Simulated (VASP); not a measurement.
WO₃ in VASP 6.6.1, single-point calculation

INCAR

```
ISIF = 2
LWAVE = .FALSE.
GGA = PE
PREC = Accurate
SIGMA = 0.02
IBRION = -1
NSW = 0
LREAL = .FALSE.
NBANDS = 24
LCHARG = .FALSE.
ENCUT = 520
ISMEAR = -1
LASPH = .TRUE.
EDIFF = 0.0001
NELM = 53
```

KPOINTS

```
KPOINTS created by Atomic Simulation Environment
0
Gamma
6 6 6
0 0 0
```

POSCAR

```
W  O
 1.0000000000000000
     3.7182237491999999    0.0000000000000000    0.0000000000000000
     0.0000000000000000    3.7182237491999999    0.0000000000000000
     0.0000000000000000    0.0000000000000000    3.7182237491999999
 W   O
   1   3
Cartesian
  0.0000000000000000  0.0000000000000000  0.0000000000000000
  0.0000000000000000  0.0000000000000000  1.8591118745999999
  0.0000000000000000  1.8591118745999999  0.0000000000000000
  1.8591118745999999  0.0000000000000000  0.0000000000000000
```

The recommended PBE PAW datasets give the neutral cell 32 valence electrons.

Command

```
mpirun -np 1 vasp_std
```

Q: Predict the outcome of this run.

A: It converged. Results: gap between bands v and c on the k mesh 0.72 eV; least direct gap on the k mesh 1.80 eV; pressure 26.2 GPa. Band v is the last that the valence electrons fill when counted band by band, and c is the next.

OSZICAR

```
N       E                     dE             d eps       ncg     rms          rms(c)
DAV:   1     0.285913095149E+03    0.28591E+03   -0.16899E+04   960   0.139E+03
DAV:   2    -0.284646702875E+02   -0.31438E+03   -0.29543E+03  1144   0.399E+02
DAV:   3    -0.448659922182E+02   -0.16401E+02   -0.16309E+02  1200   0.948E+01
DAV:   4    -0.450315782427E+02   -0.16559E+00   -0.16557E+00  1024   0.106E+01
DAV:   5    -0.450335162651E+02   -0.19380E-02   -0.19379E-02  1208   0.111E+00    0.550E+01
DAV:   6    -0.362542517947E+02    0.87793E+01   -0.25203E+01  1000   0.503E+01    0.119E+01
DAV:   7    -0.360547419520E+02    0.19951E+00   -0.18272E+00  1008   0.124E+01    0.138E+01
DAV:   8    -0.360259354310E+02    0.28807E-01   -0.38558E-01  1000   0.811E+00    0.773E+00
DAV:   9    -0.359540852285E+02    0.71850E-01   -0.63774E-02  1024   0.335E+00    0.142E+00
DAV:  10    -0.359520393285E+02    0.20459E-02   -0.50767E-03  1160   0.659E-01    0.189E-01
DAV:  11    -0.359519656198E+02    0.73709E-04   -0.10744E-03  1104   0.319E-01    0.904E-02
DAV:  12    -0.359519987664E+02   -0.33147E-04   -0.10329E-04   720   0.976E-02
   1 F= -.35951999E+02 E0= -.35951999E+02  d E =-.103502E-08
```

On sound settings PBE gives a gap of 0.71 eV on its mesh and a pressure of 26.4 GPa for the intended cell.

Cost: the VASP run behind this (4 atoms in its input) needed 18 s of wall time on one MPI rank of Intel Xeon Platinum 8488C. The host was shared, so the time is rough.
